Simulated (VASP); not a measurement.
Input of a VASP 6.6.1 run:

Contents of INCAR:

```
SYSTEM = PrSn3
PREC = Accurate
ENCUT = 520
EDIFF = 1E-6
ISMEAR = -1
SIGMA = 0.05
LREAL = .False.
LASPH = .True.
NELM = 150
ALGO = Normal
ISIF = 2
LWAVE = .False.
LCHARG = .False.
ISPIN = 2
MAGMOM = 3.5 0 0 0
LORBIT = 11
LMAXMIX = 6
GGA = PE
NBANDS = 40
```

Contents of KPOINTS:

```
Automatic mesh
0
Gamma
  6 6 6
  0 0 0
```

POSCAR

```
PrSn3
1.0
    4.7160000000      0.0000000000      0.0000000000
    0.0000000000      4.7160000000      0.0000000000
    0.0000000000      0.0000000000      4.7160000000
Pr Sn
1 3
Direct
    0.0000000000      0.0000000000      0.0000000000
    0.5000000000      0.5000000000      0.0000000000
    0.5000000000      0.0000000000      0.5000000000
    0.0000000000      0.5000000000      0.5000000000
```

Potentials or basis: VASP PAW PBE potentials, release 64 (Pr, Sn_d).

Run with:

```sh
$ cat potpaw_PBE.64/Pr/POTCAR potpaw_PBE.64/Sn_d/POTCAR > POTCAR
$ mpirun -np 1 vasp_std > vasp.out
```

**Question.** Predict the pressure.

**Answer.** -0.8 GPa.

**Question.** Predict the band gap on the k mesh.

**Answer.** None (metal or under the smearing width).

Caveat: the magnetic or orbital state may not be the lowest; spin-orbit coupling is left out, which moves the levels of the heavy elements; without U or exact exchange the f levels are misplaced, which can shift volumes. The state reached can hang on the start; a lower one may exist.

Run time: the PBE single point behind this (4 atoms in its input) took 5.1 min of wall time on one MPI rank of Intel Xeon Platinum 8488C (Sapphire Rapids). The host was shared with other jobs.
